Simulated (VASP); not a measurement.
# C: relaxation of the cell

C, Fd-3m (no. 227), 2 atoms in the cell. HSE06; PAW potentials C (PBE set).

## Input

INCAR.step1:
```
SYSTEM = C
PREC = Accurate ; ENCUT = 600
EDIFF = 1E-8 ; ISMEAR = 0
SIGMA = 0.02 ; LREAL = .False.
LASPH = .True. ; ALGO = Normal
NELM = 120 ; LWAVE = .False.
LCHARG = .False. ; GGA = PE
LHFCALC = .True. ; HFSCREEN = 0.2
PRECFOCK = Normal ; IBRION = 2
ISIF = 3 ; NSW = 60
EDIFFG = -0.005 ; KPAR = 8
```

INCAR.step2, as INCAR.step1 but for:
```
- IBRION = 2
- EDIFFG = -0.005
+ IBRION = 1
+ EDIFFG = -0.001
```

KPOINTS:
```
k-points
0
Gamma
  8 8 8
```

POSCAR.step1:
```
C
1.0
    0.0000000000      1.7833700000      1.7833700000
    1.7833700000      0.0000000000      1.7833700000
    1.7833700000      1.7833700000      0.0000000000
C
2
Direct
    0.7500000000      0.7500000000      0.7500000000
    0.5000000000      0.5000000000      0.5000000000
```

Commands (each step's output is kept before the next begins):
```
cat potpaw_PBE.64/C/POTCAR > POTCAR
cp INCAR.step1 INCAR
cp POSCAR.step1 POSCAR
mpirun -np 8 vasp_std > vasp.out
cp CONTCAR POSCAR
cp INCAR.step2 INCAR
mpirun -np 8 vasp_std > vasp.out
```

## Result

- Volume (A^3): 11.146
- Pressure left (GPa): 0.01
- Ionic steps: 4
- SCF steps in all: 79

Ionic steps:

| Step | Energy (eV) | Volume (A^3/atom) | Pressure (GPa) | SCF steps |
|---|---|---|---|---|
| 1 | -21.09308 | 5.6718 | -8.05 | 20 |
| 2 | -21.08876 | 5.4411 | 11.69 | 17 |
| 3 | -21.09815 | 5.5728 | -0.04 | 16 |
| 4 | -21.09711 | 5.5728 | 0.01 | 26 |

The volume after each pass is 5.5728, 5.5728 A^3/atom.

VASP 6.6.1 took 350 s on 8 cores (Intel Xeon 6975P-C (Granite Rapids)), a shared host.
